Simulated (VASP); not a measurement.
# CuSnAu (I4/mmm) in VASP: single point with PBEsol

Aim: the single point of CuSnAu with PBEsol.

All numbers are computed with VASP 6.6.1; they aren't measurements. Logs are shortened: lines on timing, memory, paths and dates and some standing lists are left out, and cuts for length are marked.

### Step 1. The cell of the first run

The structure is tetragonal, space group I4/mmm (No. 139). The conventional cell has a = 4.180 Å, b = 4.180 Å, c = 12.977 Å, α = 90.00°, β = 90.00°, γ = 90.00°. Cu (site symmetry mmm) has 4 Au at 2.68 Å and 4 Sn at 2.91 Å and 4 Cu at 2.96 Å within 3.5 Å. Within 4.2 Å of Sn (site symmetry 4mm) lie 5 Au at 2.79 to 2.98 Å and 4 Cu at 2.91 Å and 9 Sn at 3.83 to 4.18 Å. Within 3.5 Å of Au (site symmetry 4mm) lie 4 Cu at 2.68 Å and 5 Sn at 2.79 to 2.98 Å and 1 Au at 3.35 Å.

### Step 2. Single point, PBEsol

File POSCAR:

```
CuSnAu
1.0
    0.0000000000     -4.1803960000      0.0000000000
    4.1803960000      0.0000000000      0.0000000000
   -2.0901980000      2.0901980000      6.4883070000
Cu Sn Au
2 2 2
Direct
    0.0000000000      0.5000000000      0.0000000000
    0.5000000000      0.0000000000      0.0000000000
    0.6559820000      0.6559820000      0.3119640000
    0.3440180000      0.3440180000      0.6880360000
    0.8707590000      0.8707590000      0.7415180000
    0.1292410000      0.1292410000      0.2584820000
```

File INCAR.step1:

```
SYSTEM = CuSnAu
ALGO     = Normal         ! electronic algorithm
EDIFF    = 1E-6           ! SCF threshold, eV
ENCUT    = 520            ! plane-wave cutoff, eV
GGA      = PS             ! functional
GGA_COMPAT= .False.      
ISIF     = 2              ! what is computed and relaxed
ISMEAR   = 0              ! smearing method
LASPH    = .True.         ! aspherical terms in the spheres
LCHARG   = .True.         ! write CHGCAR
LMAXMIX  = 4              ! l up to which the mixer works
LORBIT   = 11             ! projections on sites
LREAL    = .False.        ! projectors in reciprocal space
LWAVE    = .False.        ! write WAVECAR
NBANDS   = 45             ! bands
NEDOS    = 2001           ! points of the DOS
NELM     = 120            ! most SCF steps
PREC     = Accurate       ! precision mode
SIGMA    = 0.05           ! smearing width, eV
```

File KPOINTS.step1:

```
k-points
0
Gamma
  8 8 8
  0 0 0
```

File INCAR.step2:

```
SYSTEM = CuSnAu
ALGO     = Normal         ! electronic algorithm
EDIFF    = 1E-6           ! SCF threshold, eV
ENCUT    = 520            ! plane-wave cutoff, eV
GGA      = PS             ! functional
GGA_COMPAT= .False.      
ICHARG   = 11             ! starting density
ISIF     = 2              ! what is computed and relaxed
ISMEAR   = -5             ! smearing method
LASPH    = .True.         ! aspherical terms in the spheres
LCHARG   = .False.        ! write CHGCAR
LMAXMIX  = 4              ! l up to which the mixer works
LORBIT   = 10             ! projections on sites
LREAL    = .False.        ! projectors in reciprocal space
LWAVE    = .False.        ! write WAVECAR
NEDOS    = 1001           ! points of the DOS
NELM     = 120            ! most SCF steps
PREC     = Accurate       ! precision mode
SIGMA    = 0.05           ! smearing width, eV
```

File KPOINTS.step2:

```
k-points
0
Gamma
  12 12 12
  0 0 0
```

Potentials or basis: VASP PAW PBE potentials, release 64 (Cu, Sn_d, Au).

Command:

```console
$ cat potpaw_PBE.64/Cu/POTCAR potpaw_PBE.64/Sn_d/POTCAR potpaw_PBE.64/Au/POTCAR > POTCAR
$ cp INCAR.step1 INCAR
$ cp KPOINTS.step1 KPOINTS
$ mpirun -np 1 vasp_std > vasp.out
$ cp INCAR.step2 INCAR
$ cp KPOINTS.step2 KPOINTS
$ mpirun -np 1 vasp_std > vasp.out
```

OUTCAR:

```text
SYSTEM = CuSnAu
   EDIFF = 1E-6
   ENCUT = 520
   GGA = PS
   ICHARG = 11
   ISIF = 2
   ISMEAR = -5
   LASPH = .True.
   LORBIT = 10
   LREAL = .False.
   NELM = 120
   PREC = Accurate

 ion  position               nearest neighbor table
   1  0.000  0.500  0.000-   6 2.68   5 2.68   6 2.68   5 2.68   3 2.91   3 2.91   4 2.91   4 2.91

   2  0.500  0.000  0.000-   6 2.68   5 2.68   6 2.68   5 2.68   3 2.91   3 2.91   4 2.91   4 2.91

   3  0.656  0.656  0.312-   5 2.79   2 2.91   1 2.91   2 2.91   1 2.91   6 2.98   6 2.98   6 2.98
                             6 2.98
   4  0.344  0.344  0.688-   6 2.79   2 2.91   1 2.91   2 2.91   1 2.91   5 2.98   5 2.98   5 2.98
                             5 2.98
   5  0.871  0.871  0.742-   2 2.68   1 2.68   1 2.68   2 2.68   3 2.79   4 2.98   4 2.98   4 2.98
                             4 2.98   6 3.35
   6  0.129  0.129  0.258-   1 2.68   2 2.68   1 2.68   2 2.68   4 2.79   3 2.98   3 2.98   3 2.98
                             3 2.98   5 3.35

  LATTYP: Found a body centered tetragonal cell.
 ALAT       =     4.1803960000
 C/A-ratio  =     3.1041590318

  Lattice vectors:

 A1 = (  -2.0901980000,  -2.0901980000,  -6.4883070000)
 A2 = (   2.0901980000,   2.0901980000,  -6.4883070000)
 A3 = (   2.0901980000,  -2.0901980000,   6.4883070000)

Analysis of symmetry for initial positions (statically):
=====================================================================
 Subroutine PRICEL returns:
 Original cell was already a primitive cell.

 Routine SETGRP: Setting up the symmetry group for a
 body centered tetragonal supercell.

 Subroutine GETGRP returns: Found 16 space group operations
 (whereof 16 operations were pure point group operations)
 out of a pool of 16 trial point group operations.

The static configuration has the point symmetry D_4h.

Analysis of symmetry for dynamics (positions and initial velocities):
=====================================================================
 Subroutine PRICEL returns:
 Original cell was already a primitive cell.

 Routine SETGRP: Setting up the symmetry group for a
 body centered tetragonal supercell.

 Subroutine GETGRP returns: Found 16 space group operations
 (whereof 16 operations were pure point group operations)
 out of a pool of 16 trial point group operations.

The dynamic configuration has the point symmetry D_4h.

 Subroutine INISYM returns: Found 16 space group operations
 (whereof 16 operations are pure point group operations),
 and found     1 'primitive' translations

----------------------------------------------------------------------------------------

                                     Primitive cell
[... 118 lines left out ...]
   IALGO  =     38    algorithm
   IMIX   =      4    mixing-type and parameters
     AMIX     =   0.40;   BMIX     =  1.00
     AMIX_MAG =   1.60;   BMIX_MAG =  1.00
  volume/ion in A,a.u.               =      18.90       127.53
  Fermi-wavevector in a.u.,A,eV,Ry     =   1.407117  2.659066 26.939245  1.979979
  Thomas-Fermi vector in A             =   2.529409
   LORBIT       =     10    0 simple, 1 ext, 2 COOP (PROOUT), +10 PAW based schemes
   GGA     = PS    functional components
   LHFCALC =     F    Hartree Fock is set to
   AEXX    =    0.0000 exact exchange contribution
   IVDW    =     0    specifies the selected vdW correction
   LEPSILON=     F    determine dielectric tensor
   LRPA    =     F    only Hartree local field effects (RPA)
 non-spin polarized calculation
 Fermi weights with tetrahedron method with Bloechl corrections
  energy-cutoff  :      520.00
  volume of cell :      113.39
 maximum number of plane-waves:      3081

 number of electron      72.0000025 magnetization

 Free energy of the ion-electron system (eV)
  ---------------------------------------------------
  ext. energy  EPLUGINS =         0.00000000
  ---------------------------------------------------
  free energy    TOTEN  =       -25.56817881 eV

  energy without entropy =      -25.56817881  energy(sigma->0) =      -25.56817881

 E-fermi :   8.1257     XC(G=0): -11.6561

 val. band max:        8.2078088784   @ k =   0.0000   0.0000   0.0000
 cond. band min:       7.9214284147   @ k =   0.4167   0.4167   0.0833
 fundamental gap:     -0.2863804637
 Fermi energy:         8.1256930635

 k-point     1 :       0.0000    0.0000    0.0000
  band No.  band energies     occupation
      1     -13.2580      2.00000
      2     -13.2543      2.00000
      3     -13.2412      2.00000
      4     -13.2382      2.00000
      5     -13.2235      2.00000
      6     -13.2199      2.00000
[... 1093 lines left out ...]
     42      13.4526      0.00000
     43      14.0028      0.00000

 [... further k-points ...]

------------------------ aborting loop because EDIFF is reached ----------------------------------------

  FORCE on cell =-STRESS in cart. coord.  units (eV):
  Direction    XX          YY          ZZ          XY          YZ          ZX
  --------------------------------------------------------------------------------------
  -------------------------------------------------------------------------------------
  Total       -4.8541749     -4.8541749     -5.0301043      0.0000000      0.0000000      0.0000000
  in kB      -68.5898364    -68.5898364    -71.0757316      0.0000000      0.0000000      0.0000000
  external PRESSURE =     -69.4184681 kB  Pullay stress =       0.0000000 kB

 VOLUME and BASIS-vectors are now :
 -----------------------------------------------------------------------------
  energy-cutoff  :      520.00
  volume of cell :      113.39
      direct lattice vectors                 reciprocal lattice vectors
     0.000000000 -4.180396000  0.000000000     0.000000000 -0.239211788  0.077061705
     4.180396000  0.000000000  0.000000000     0.239211788  0.000000000  0.077061705
    -2.090198000  2.090198000  6.488307000     0.000000000  0.000000000  0.154123410

 POSITION                                       TOTAL-FORCE (eV/Angst)
 -----------------------------------------------------------------------------------
      2.09020      0.00000      0.00000         0.000000     -0.000000      0.000000
      0.00000     -2.09020      0.00000         0.000000      0.000000      0.000000
      2.09020     -2.09020      2.02412        -0.000000      0.000000     -0.049678
      0.00000      0.00000      4.46419         0.000000     -0.000000      0.049678
      2.09020     -2.09020      4.81120        -0.000000      0.000000      0.119479
      0.00000      0.00000      1.67711         0.000000     -0.000000     -0.119479
 -----------------------------------------------------------------------------------
    total drift:                                0.000000     -0.000000     -0.000000

  FREE ENERGIE OF THE ION-ELECTRON SYSTEM (eV)
  ---------------------------------------------------
  free  energy   TOTEN  =       -25.5681788069 eV

  energy  without entropy=      -25.5681788069  energy(sigma->0) =      -25.56817881

 total charge

# of ion       s       p       d       tot
------------------------------------------
    1        0.383   0.309   9.205   9.896
    2        0.383   0.309   9.205   9.896
    3        1.181   0.981  10.009  12.170
    4        1.181   0.981  10.009  12.170
    5        0.651   0.388   8.671   9.709
    6        0.651   0.388   8.671   9.709
--------------------------------------------------
tot          4.428   3.354  55.769  63.551
```

It took 8.6 min on 1 thread of Oxide Virtual Turin-like, shared host; peak memory 0.71 GiB.

What came out:

```
Valence electrons inside the program's atomic spheres : Cu 9.90; Sn 12.17; Au 9.71
```

Caveat: the PAW data sets were made with another functional, which shifts forces and pressure a little; spin-orbit coupling is left out, which moves the levels of the heavy elements.
